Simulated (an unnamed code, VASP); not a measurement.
# VSe2 in two plane-wave programs

Wanted: the spread between two codes on one cell, functional and k mesh. The cell is taken from a series of runs on this material, whose earlier steps may have relaxed, scaled, displaced or heated it; both programs get it as it stands.

Method: plane waves, with VASP 6.6.1 beside it; PBE, in the unnamed code.

## Step 1: Set-up

The cell holds 3 atoms: 2 Se and 1 V. Cell: a = 3.274 Å, b = 3.274 Å, c = 18.200 Å, α = 90.0°, β = 90.0°, γ = 60.0°. Vacuum lies along c.

## Step 2: VASP: single point, PBE

With cell and atoms fixed, the geometry can't cause a difference; cores, projectors, grids and the points listed under the comparison can.

Lines of VASP's logs that name or quote its potential files are left out.

Contents of INCAR:

```
PREC = Accurate
ENCUT = 520
EDIFF = 1E-7
ISMEAR = 0
SIGMA = 0.02
LREAL = F
LASPH = T
NELM = 150
ALGO = Normal
ISIF = 2
LWAVE = F
LCHARG = F
ISPIN = 2
MAGMOM = 0 0 2
LORBIT = 11
LMAXMIX = 4
GGA = PE
NBANDS = 24
```

Contents of POSCAR:

```
VSe2
1.0
    3.2737438552      0.0000000000      0.0000000000
    1.6368719276      2.8351453441      0.0000000000
    0.0000000000      0.0000000000     18.2000000000
Se V
2 1
Direct
    0.0000000000      0.0000000000      0.5877959050
    0.0000000000      0.0000000000      0.4122040950
    0.3333333333      0.3333333333      0.4999887947
```

Contents of KPOINTS:

```
Automatic mesh
0
Gamma
  9 9 1
```

PAW data sets: Se and V_sv (PBE family, release 64).

Run with:

```
mpirun -np 1 vasp_std > vasp.out
```

Numbers of over 12 decimals in the logs are rounded to 6 here.

Log:

```text
[banner, memory and clock lines left out]
POSCAR found type information on POSCAR SeV
 POSCAR found :  2 types and       3 ions
 LDA part: xc-table for (Slater+PW92), standard interpolation
 POSCAR, INCAR and KPOINTS ok, starting setup
 FFT: planning ... GRIDC
 FFT: planning ... GRID_SOFT
 FFT: planning ... GRID
 WAVECAR not read
 entering main loop
N       E                     dE             d eps       ncg     rms          rms(c)
DAV:   1     0.168710898915E+03    0.16871E+03   -0.12485E+04  1376   0.815E+02
DAV:   2    -0.781517015165E+01   -0.17653E+03   -0.16993E+03  1392   0.219E+02
DAV:   3    -0.201259866424E+02   -0.12311E+02   -0.12164E+02  1496   0.537E+01
DAV:   4    -0.203602803320E+02   -0.23429E+00   -0.23424E+00  1328   0.798E+00
DAV:   5    -0.203638117367E+02   -0.35314E-02   -0.35309E-02  1496   0.979E-01    0.213E+01
DAV:   6    -0.227531874597E+02   -0.23894E+01   -0.54429E+01  1296   0.400E+01    0.239E+01
DAV:   7    -0.199784258957E+02    0.27748E+01   -0.99981E+01  1336   0.537E+01    0.133E+01
DAV:   8    -0.183204028369E+02    0.16580E+01   -0.35348E+00  1232   0.107E+01    0.719E+00
DAV:   9    -0.177204787902E+02    0.59992E+00   -0.11099E+00  1376   0.580E+00    0.264E+00
DAV:  10    -0.176732724170E+02    0.47206E-01   -0.42469E-01  1216   0.331E+00    0.112E+00
DAV:  11    -0.178932532222E+02   -0.21998E+00   -0.11484E-01  1264   0.158E+00    0.592E-01
DAV:  12    -0.179452094980E+02   -0.51956E-01   -0.15395E-02  1336   0.736E-01    0.292E-01
DAV:  13    -0.180051101899E+02   -0.59901E-01   -0.72356E-03  1200   0.273E-01    0.201E-01
DAV:  14    -0.180590090886E+02   -0.53899E-01   -0.91844E-03  1240   0.256E-01    0.137E-01
[...]
DAV:  23    -0.180999578416E+02   -0.13606E-04   -0.34258E-07  1200   0.155E-03    0.608E-04
DAV:  24    -0.180999629216E+02   -0.50800E-05   -0.16140E-07  1120   0.130E-03    0.255E-04
DAV:  25    -0.180999643007E+02   -0.13791E-05   -0.28499E-08  1048   0.631E-04    0.169E-04
DAV:  26    -0.180999659599E+02   -0.16593E-05   -0.19995E-08   952   0.441E-04    0.867E-05
DAV:  27    -0.180999665518E+02   -0.59190E-06   -0.90596E-09   928   0.207E-04    0.500E-05
DAV:  28    -0.180999666823E+02   -0.13040E-06   -0.13251E-09   896   0.130E-04    0.281E-05
DAV:  29    -0.180999668568E+02   -0.17450E-06   -0.36730E-10   864   0.659E-05    0.228E-05
DAV:  30    -0.180999668917E+02   -0.34960E-07   -0.40191E-10   880   0.553E-05
   1 F= -.18099967E+02 E0= -.18099967E+02  d E =-.421514E-06  mag=     1.0000
```

OUTCAR, selected parts (step 2):

```text
 ion  position               nearest neighbor table
   1  0.000  0.000  0.588-   3 2.48   3 2.48   3 2.48
   2  0.000  0.000  0.412-   3 2.47   3 2.47   3 2.47
   3  0.333  0.333  0.500-   2 2.47   2 2.47   2 2.47   1 2.48   1 2.48   1 2.48

The overall configuration has the point symmetry C_3v.

----------------------------------------------------------------------------------------

  volume of cell :     168.9240

  direct lattice vectors                    reciprocal lattice vectors
     3.273743855  0.000000000  0.000000000     0.305460673 -0.176357802  0.000000000
     1.636871928  2.835145344  0.000000000     0.000000000  0.352715603  0.000000000
     0.000000000  0.000000000 18.200000000     0.000000000  0.000000000  0.054945055

 Following reciprocal coordinates:
            Coordinates               Weight
  0.000000  0.000000  0.000000      1.000000
  0.111111 -0.000000  0.000000      6.000000
  0.222222  0.000000  0.000000      6.000000
  0.333333 -0.000000  0.000000      6.000000
  0.444444  0.000000  0.000000      6.000000
  0.222222  0.111111  0.000000      6.000000
  0.333333  0.111111  0.000000     12.000000
  0.444444  0.111111  0.000000     12.000000
 -0.444444  0.111111  0.000000      6.000000
  0.444444  0.222222  0.000000      6.000000
 -0.444444  0.222222  0.000000     12.000000
 -0.333333  0.333333  0.000000      2.000000
   k-points           NKPTS =     12   k-points in BZ     NKDIM =     12   number of bands    NBANDS=     24
[...]
band No.  band energies     occupation
      1     -65.4019      1.00000
      2     -39.3413      1.00000
      3     -39.2606      1.00000
      4     -39.2452      1.00000
      5     -14.2253      1.00000
      6     -13.6691      1.00000
      7      -7.0729      1.00000
      8      -6.1734      1.00000
      9      -5.0321      1.00000
     10      -3.5625      1.00000
     11      -2.9652      1.00000
     12      -2.2823      1.00000
     13      -1.6042      0.00005
     14       0.3300      0.00000
     15       0.7160      0.00000
     16       1.6086      0.00000
     17       1.9330      0.00000
     18       3.7976      0.00000
     19       5.7086      0.00000
     20       5.7295      0.00000
     21       6.1745      0.00000
     22       6.9033      0.00000
     23       7.6906      0.00000
     24       7.8621      0.00000

 k-point     6 :       0.2222    0.1111    0.0000
  band No.  band energies     occupation
      1     -65.4087      1.00000
      2     -39.2704      1.00000
      3     -39.2600      1.00000
      4     -39.2454      1.00000
      5     -15.4805      1.00000
      6     -14.5929      1.00000
      7      -6.2091      1.00000
      8      -4.1655      1.00000
      9      -3.7564      1.00000
     10      -3.0657      1.00000
     11      -2.6947      1.00000
     12      -2.3220      1.00000
     13      -1.0535      0.00000
     14       0.5327      0.00000
     15       0.5833      0.00000
     16       0.9109      0.00000
     17       1.6277      0.00000
     18       3.7961      0.00000
     19       4.1611      0.00000
     20       5.0185      0.00000
     21       6.5185      0.00000
     22       6.7581      0.00000
     23       7.6281      0.00000
     24       8.0417      0.00000

 k-point     7 :       0.3333    0.1111    0.0000
  band No.  band energies     occupation
      1     -65.4054      1.00000
      2     -39.3021      1.00000
      3     -39.2560      1.00000
      4     -39.2528      1.00000
      5     -14.9399      1.00000
      6     -14.1887      1.00000
      7      -5.7921      1.00000
      8      -5.2632      1.00000
      9      -4.6962      1.00000
     10      -3.6192      1.00000
     11      -2.8546      1.00000
     12      -2.5959      1.00000
     13      -1.3104      0.00000
     14       0.3516      0.00000
     15       0.6700      0.00000
     16       0.6874      0.00000
     17       1.7983      0.00000
     18       4.5605      0.00000
     19       4.9851      0.00000
     20       5.8256      0.00000
     21       6.3402      0.00000
     22       7.1969      0.00000
     23       7.3225      0.00000
     24       7.7186      0.00000

 k-point     8 :       0.4444    0.1111    0.0000
  band No.  band energies     occupation
      1     -65.4025      1.00000
      2     -39.3297      1.00000
      3     -39.2655      1.00000
      4     -39.2464      1.00000
      5     -14.3627      1.00000
      6     -13.7631      1.00000
      7      -6.5861      1.00000
      8      -5.7803      1.00000
      9      -5.1077      1.00000
     10      -3.8185      1.00000
     11      -3.1186      1.00000
     12      -2.8624      1.00000
     13      -1.3226      0.00000
     14       0.3976      0.00000
     15       0.6530      0.00000
     16       1.1633      0.00000
     17       1.8424      0.00000
     18       4.4516      0.00000
     19       5.8884      0.00000
     20       5.9435      0.00000
     21       6.9151      0.00000
     22       6.9938      0.00000
     23       7.4736      0.00000
     24       7.7554      0.00000

------------------------ aborting loop because EDIFF is reached ----------------------------------------

  FORCE on cell =-STRESS in cart. coord.  units (eV):
  Direction    XX          YY          ZZ          XY          YZ          ZX
  --------------------------------------------------------------------------------------
  augment    65.52887    65.52890    65.65283    -0.00003    -0.00000     0.00000
  -------------------------------------------------------------------------------------
  Total        1.6853023      1.6853023      0.9310305     -0.0000000      0.0000000      0.0000000
  in kB       15.9844240     15.9844240      8.8304545     -0.0000000      0.0000000      0.0000000
  external PRESSURE =      13.5997675 kB  Pullay stress =       0.0000000 kB

 VOLUME and BASIS-vectors are now :
 -----------------------------------------------------------------------------
  energy-cutoff  :      520.00
  volume of cell :      168.92
      direct lattice vectors                 reciprocal lattice vectors
     3.273743855  0.000000000  0.000000000     0.305460673 -0.176357802  0.000000000
     1.636871928  2.835145344  0.000000000     0.000000000  0.352715603  0.000000000
     0.000000000  0.000000000 18.200000000     0.000000000  0.000000000  0.054945055

 POSITION                                       TOTAL-FORCE (eV/Angst)
 -----------------------------------------------------------------------------------
      0.00000      0.00000     10.69789        -0.000000     -0.000000      0.291278
      0.00000      0.00000      7.50211        -0.000000     -0.000000     -0.294955
      1.63687      0.94505      9.09980         0.000000      0.000000      0.003677
 -----------------------------------------------------------------------------------
    total drift:                                0.000000      0.000000     -0.000009

  FREE ENERGIE OF THE ION-ELECTRON SYSTEM (eV)
  ---------------------------------------------------
  free  energy   TOTEN  =       -18.0999668917 eV

  energy  without entropy=      -18.0999664702  energy(sigma->0) =      -18.09996668

 total charge
# of ion       s       p       d       tot
------------------------------------------
    1        1.480   2.339   0.051   3.870
    2        1.480   2.340   0.051   3.870
    3        2.238   6.216   3.079  11.533
--------------------------------------------------
tot          5.198  10.895   3.180  19.273

 magnetization (x)
# of ion       s       p       d       tot
------------------------------------------
    1       -0.001  -0.054   0.006  -0.049
    2       -0.001  -0.054   0.006  -0.049
    3        0.011   0.013   0.936   0.960
--------------------------------------------------
tot          0.009  -0.094   0.947   0.862

[... 4 further parts left out ...]
```

## Step 3: unnamed code: single point, PBE

The unnamed code runs on its default PAW (the set named soft_2) files.

The same cell, functional, mesh and smearing now go to the unnamed code, which takes its cutoff from its data sets.

Contents of input.yaml:

```yaml
crystal:
  lattice:
    - [3.2737438552, 0.0, 0.0]
    - [1.6368719276, 2.8351453441, 0.0]
    - [0.0, 0.0, 18.2]
  atoms:
    - { symbol: Se, position: [0.0, 0.0, 0.587795905] }
    - { symbol: Se, position: [0.0, 0.0, 0.412204095] }
    - { symbol: V, position: [0.3333333333, 0.3333333333, 0.4999887947], spin: 2.0 }
magnetization:
  spin_polarized: true
kpoints:
  mp_grid: { grid: [9, 9, 1] }
scf:
  occupations: { method: gaussian, width: 0.02 }
hamiltonian:
  xc: pbe
  pseudopotentials: { kind: paw }
output:
  optics:
    e_range: [0, 20]
    de: 0.05
    sigma: 0.1
    nscf_kmesh: { grid: [18, 18, 1] }
    bands: { spectra_wanted_up_to: 20 }
```

Run with:

```
dft run input.yaml --threads 4 --pin off --max-ram 8192MiB --backend cpu --events-out ev --progress --plain --runs-dir out
```

Log:

```text
Warning: the atoms were moved onto the symmetric positions of the space group found under crystal.symmetry.tolerance 1.0e-5 (fractional; no operation is sought that the atoms, as they stand in a round, miss by more than twice it, and no atom is moved by as much as it), and the run uses the moved positions. Before a round's move an operation carried an atom to 2.72e-4 Å from where it should land, the largest such dist [...]
Engine: dft, x86_64-unknown-linux-gnu
Pseudopotentials: kind: paw
Pseudopotential: Se, paw, valence charge 16, recommended cutoff 420 eV (normal), Se.paw
Pseudopotential: V, paw, valence charge 13, recommended cutoff 420 eV (normal), V.paw
Functional definition: PBE
  parameter kappa = 0.804
  parameter beta = 0.066725
  exchange = pbe_x(kappa = kappa, mu = beta*pi^2/3)
  correlation = pbe_c(beta = beta)
Crystal: 3 atoms, lattice volume = 168.924 Å³
Basis set: ecut = 420 eV, 3349 PW (Γ)
Bands: 29, of which v1, the nominal top of the filled ones, is band 23 counted from 1 (22 counted from 0)
Symmetry: 12 space group operations
Space group: P-6m2 (ITA 187), of the structure as read, at distance tolerance 5.5e-5 Å
Magnetic group: BNS 187.209 (UNI 1439), of the structure as read, at distance tolerance 5.5e-5 Å
k-points: 12 of 81 (time reversal used)
Non-local potential: Se, projectors of the file, l = 0: 2, l = 1: 2, l = 2: 3, l = 3: 1
Non-local potential: V, projectors of the file, l = 0: 3, l = 1: 2, l = 2: 3, l = 3: 1
PAW form: soft (Blöchl's): semilocal exchange-correlation on the pseudo side does not see the compensation charge
PAW one-centre angular grid: Se, 590 points (default); XC on 64 Gauss nodes
PAW one-centre angular grid: V, 590 points (default); XC on 64 Gauss nodes
Initial density: superposition of atomic densities (neutral atoms: chi_scale 0, normalization atom)
Starting moments: Σ|m| = 2 μB on 1 of 3 sites
Initial wavefunctions: pseudopotential atomic-orbital guess
Functional: x = pbe(κ = 0.804, μ = 0.219515), c = pbe(β = 0.066725)
SCF iter   1: F=—  HF=-13853.472969 eV  |F-HF|=—  |Δ(HF+E_count)|=         —  Δρ=3.85e-2 (↑3.85e-2 ↓1.98e-2)  dr2=1.77e0  dr2_m=1.11e0  M=0.704 μB ∫|m|=0.860 μB  β_m=0.30  ethr=3.10e-3  ⟨swp⟩=9.3  Hψ=3460  notcnv=0
Mixer restart at iter 1: flushing history
preconditioner: auto → none  [insulator: Δε(μ)=0.183 eV  Ē_g=8.945 eV  σ=0.020 eV  W_gap=0.75  n_scr=12 (ndim 8)  ℏωp=11.8 eV  f_vac=0.630  D(μ)=3.37/eV (n_scr^D=10)  ε∞_Penn≈2.7]
SCF iter   2: F=—  HF=-13852.390417 eV  |F-HF|=—  |Δ(HF+E_count)|=    1.08e0  Δρ=1.71e-2 (↑1.38e-2 ↓1.71e-2)  dr2=2.97e-1  dr2_m=3.19e-1  M=0.855 μB ∫|m|=1.081 μB  β_m=0.38  ethr=3.10e-3  ⟨swp⟩=2.1  Hψ=1182  notcnv=0  defer=46
SCF iter   3: F=—  HF=-13852.625450 eV  |F-HF|=—  |Δ(HF+E_count)|=   2.35e-1  Δρ=9.30e-3 (↑9.30e-3 ↓5.89e-3)  dr2=1.62e-1  dr2_m=7.22e-2  M=0.951 μB ∫|m|=1.166 μB  β_m=0.39  ethr=6.60e-4  ⟨swp⟩=3.1  Hψ=1059  notcnv=0  defer=46
SCF iter   4: F=—  HF=-13852.583579 eV  |F-HF|=—  |Δ(HF+E_count)|=   4.19e-2  Δρ=5.82e-3 (↑1.97e-3 ↓5.82e-3)  dr2=1.58e-1  dr2_m=1.14e-2  M=0.969 μB ∫|m|=1.208 μB  β_m=0.37  ethr=3.60e-4  ⟨swp⟩=2.8  Hψ=1124  notcnv=0  defer=45
SCF iter   5: F=—  HF=-13852.652463 eV  |F-HF|=—  |Δ(HF+E_count)|=   6.89e-2  Δρ=1.84e-3 (↑9.72e-4 ↓1.84e-3)  dr2=2.08e-2  dr2_m=1.07e-3  M=0.995 μB ∫|m|=1.234 μB  β_m=0.63  ethr=3.52e-4  ⟨swp⟩=2.0  Hψ=940  notcnv=0  defer=45
SCF iter   6: F=—  HF=-13852.670977 eV  |F-HF|=—  |Δ(HF+E_count)|=   1.85e-2  Δρ=5.53e-4 (↑4.00e-4 ↓5.53e-4)  dr2=2.18e-3  dr2_m=6.92e-5  M=1.000 μB ∫|m|=1.249 μB  β_m=0.63  ethr=4.62e-5  ⟨swp⟩=2.8  Hψ=1100  notcnv=0  defer=45
SCF iter   7: F=—  HF=-13852.672203 eV  |F-HF|=—  |Δ(HF+E_count)|=   1.23e-3  Δρ=8.34e-5 (↑7.99e-5 ↓8.34e-5)  dr2=2.06e-5  dr2_m=6.12e-6  M=1.000 μB ∫|m|=1.252 μB  β_m=0.74  ethr=4.84e-6  ⟨swp⟩=2.0  Hψ=1063  notcnv=0  defer=45
SCF iter   8: F=—  HF=-13852.672210 eV  |F-HF|=—  |Δ(HF+E_count)|=   6.82e-6  Δρ=2.62e-5 (↑2.62e-5 ↓1.60e-5)  dr2=2.14e-6  dr2_m=4.33e-7  M=1.000 μB ∫|m|=1.253 μB  β_m=0.69  ethr=4.57e-8  ⟨swp⟩=2.7  Hψ=1277  notcnv=0  defer=45
SCF iter   9: F=—  HF=-13852.672210 eV  |F-HF|=—  |Δ(HF+E_count)|=   1.74e-7  Δρ=1.00e-5 (↑5.33e-6 ↓1.00e-5)  dr2=2.61e-7  dr2_m=7.85e-8  M=1.000 μB ∫|m|=1.253 μB  β_m=0.72  ethr=4.76e-9  ⟨swp⟩=2.0  Hψ=1214  notcnv=0  defer=45
SCF iter  10: F=—  HF=-13852.672210 eV  |F-HF|=—  |Δ(HF+E_count)|=   1.84e-7  Δρ=3.92e-6 (↑3.27e-6 ↓3.92e-6)  dr2=3.22e-9  dr2_m=1.95e-8  M=1.000 μB ∫|m|=1.254 μB  β_m=0.86  ethr=5.81e-10  ⟨swp⟩=2.1  Hψ=897  notcnv=0  defer=45
SCF iter  11: F=—  HF=-13852.672211 eV  |F-HF|=—  |Δ(HF+E_count)|=   3.79e-8  Δρ=1.70e-6 (↑1.70e-6 ↓5.03e-7)  dr2=4.34e-9  dr2_m=1.53e-9  M=1.000 μB ∫|m|=1.254 μB  β_m=0.90  ethr=7.16e-12  ⟨swp⟩=3.0  Hψ=1443  notcnv=0  defer=45
SCF iter  12: F=—  HF=-13852.672211 eV  |F-HF|=—  |Δ(HF+E_count)|=  3.93e-10  Δρ=5.41e-7 (↑2.65e-7 ↓5.41e-7)  dr2=4.40e-9  dr2_m=4.46e-11  M=1.000 μB ∫|m|=1.254 μB  β_m=0.68  ethr=7.16e-12  ⟨swp⟩=2.0  Hψ=1237  notcnv=0  defer=45
SCF iter  13: F=—  HF=-13852.672211 eV  |F-HF|=—  |Δ(HF+E_count)|=  5.17e-10  Δρ=1.53e-7 (↑1.53e-7 ↓1.01e-7)  dr2=1.73e-11  dr2_m=2.41e-11  M=1.000 μB ∫|m|=1.254 μB  β_m=0.75  ethr=7.16e-12  ⟨swp⟩=2.0  Hψ=831  notcnv=0  defer=45
SCF iter  14: F=-13852.672211 eV  HF=-13852.672211 eV  |F-HF|=0.00e0  |Δ(HF+E_count)|=  1.46e-11  Δρ=2.78e-8 (↑2.78e-8 ↓1.40e-8)  dr2=1.94e-12  dr2_m=5.04e-13  M=1.000 μB ∫|m|=1.254 μB  ethr=1.00e-12  ⟨swp⟩=9.9  Hψ=2911  notcnv=0
SCF 1 converged in 14 iterations: F = -13852.672211 eV  dr2 = 1.94e-12
  greatest PAW one-centre occupation: 1.000 electrons in one spin orbital (limit 2), on the Se atom at site 1 (counted from 0), in its partial waves of l = 2
NSCF: frozen V_eff on 37 k-points
output.optics: what the bands over the 81 summed would add to eps1, eps2 and the energy-loss function is held between a lower and an upper bound (6 Lanczos steps). eps1, eps2 and their loss function (loss_summed_bands) are given on every row as the summed bands alone make them. Along an axis, on a row where the two bounds hold the loss function to about 1 % of the greater of itself and 0.5 % of |1/eps|, its cell (loss_completed) is given, with the completed eps1 and eps2 that it is formed of (a cell that is left empty reads nan in the table and null in the record). The two bounds hold it so along every axis on all 401 rows up to 20.000 eV. [rest of the remark cut]
SCF converged after 14 iterations
Magnetization: 1.0000 μB (23.0000 up, 22.0000 down)
Absolute magnetization: 1.2490 μB (∫|ρ↑−ρ↓|, with the PAW one-centre terms)
Spin contamination: 0.0276 ħ² per cell (⟨S²⟩ above its minimum at these occupations)
Per-site moments (μB) at R_I (Å): [(-0.042190, 1.020944), (-0.042190, 1.020944), (0.882303, 1.020944)]
Free energy (F): -13852.672211 eV
Harris-Foulkes:  -13852.672211 eV  (|F-HF|=0.00e0)
Internal energy: -13852.672210 eV  (E = F + TS)
E sigma→0 (E₀):  -13852.672210 eV
Entropy (-TS):   -0.000001 eV (-0.000 meV/atom)
Fermi energy:    0.248946 eV
--- Per-component energies (eV) ---
  E_band       = -1374.854403
  E_kinetic    = 575.208649
  E_local      = -37241.844328  (includes V_loc(G=0)·N_el)
  E_nonlocal   = -1236.753814
  E_hartree    = 18325.792094
  E_xc         = -339.893687
  E_vxc        = -363.053214  (∫ρ·V_xc dr)
  E_paw        = -4935.473251  (= ΣΔE_a)
  E_vpaw       = 240.004858  (= ΣTr[D̂ρ^β])
  E_aug_tail   = -0.000912  (compensation charges beyond the density's cutoff)
  E_ewald      = 11000.293040
  E_smearing   = -0.000001  (= −TS)
  E_closure    = 0.000000  (closes the sum)
  Σ components = -13852.672211   (vs F -13852.672211, Δ=0.00e0)
--- Band table (eV; the first three rows and the last of 24) ---
  k-point 0 ↑: bands = [... 19 lower, -1.4282, -0.4961, -0.4961, 0.0593, 3.0481, 3.0481, 3.1287, 3.1287, ... 2 higher]
  k-point 1 ↑: bands = [... 19 lower, -1.3703, -0.7115, -0.5308, 0.0048, 2.4384, 2.5071, 2.8416, 3.1626, ... 2 higher]
  k-point 2 ↑: bands = [... 19 lower, -1.1772, -1.0859, -0.8746, -0.2629, 1.7072, 2.2319, 2.2343, 3.3678, ... 2 higher]
  k-point 11 ↓: bands = [... 19 lower, -2.8461, -2.8428, -1.1115, 1.1004, 2.1941, 2.6874, 3.0328, 3.9945, ... 2 higher]
```

It took 43 s on 4 threads of Intel Xeon Platinum 8559C (Emerald Rapids), shared host; peak memory 1.6 GiB.

## Step 4: Comparison

Known differences besides the potentials themselves: the data sets hold 45 valence electrons in the unnamed code (on its default PAW (the set named soft_2) files) and 25 in VASP; the cutoff is 420 eV in the unnamed code and 520 eV in VASP; site moments are counted in spheres of each program's own size. Total energies have different zeros and are not compared.

Compared:

```
         quantity  unnamed  VASP  difference
total moment (μB)    1.00  1.00        0.00
moment on V3 (μB)    0.88  0.96       -0.08
```

Where the cell holds vacuum, a pressure given here is an average over it and none of the material.

## Step 5: Results

- difference in total moment (single point, PBE): -1.0e-5 μB

What this shows: The difference in total moment is -1.0e-5 μB (single point, PBE). The data sets hold unlike numbers of valence electrons (45 in the unnamed code and 25 in VASP), so part of the differences may come from the potentials. Such differences can come from data sets, numerical settings and the points named under the comparisons, not from the functional's error against experiment.

[Lines on the potential files, build, host, timing and source positions are cut from VASP's logs without a mark.]

[Logs are printed without paths, hosts, clocks, repeated set-up lines and the standing remarks that a program may print on its own settings, such as how far it seeks lower states.]

[Hosts, paths, dates, database ids (printed as entryN), source tags and the programs' standing remarks are cut or masked in the printed files.]

[VASP runs that did not converge can be left out without a line of their own.]
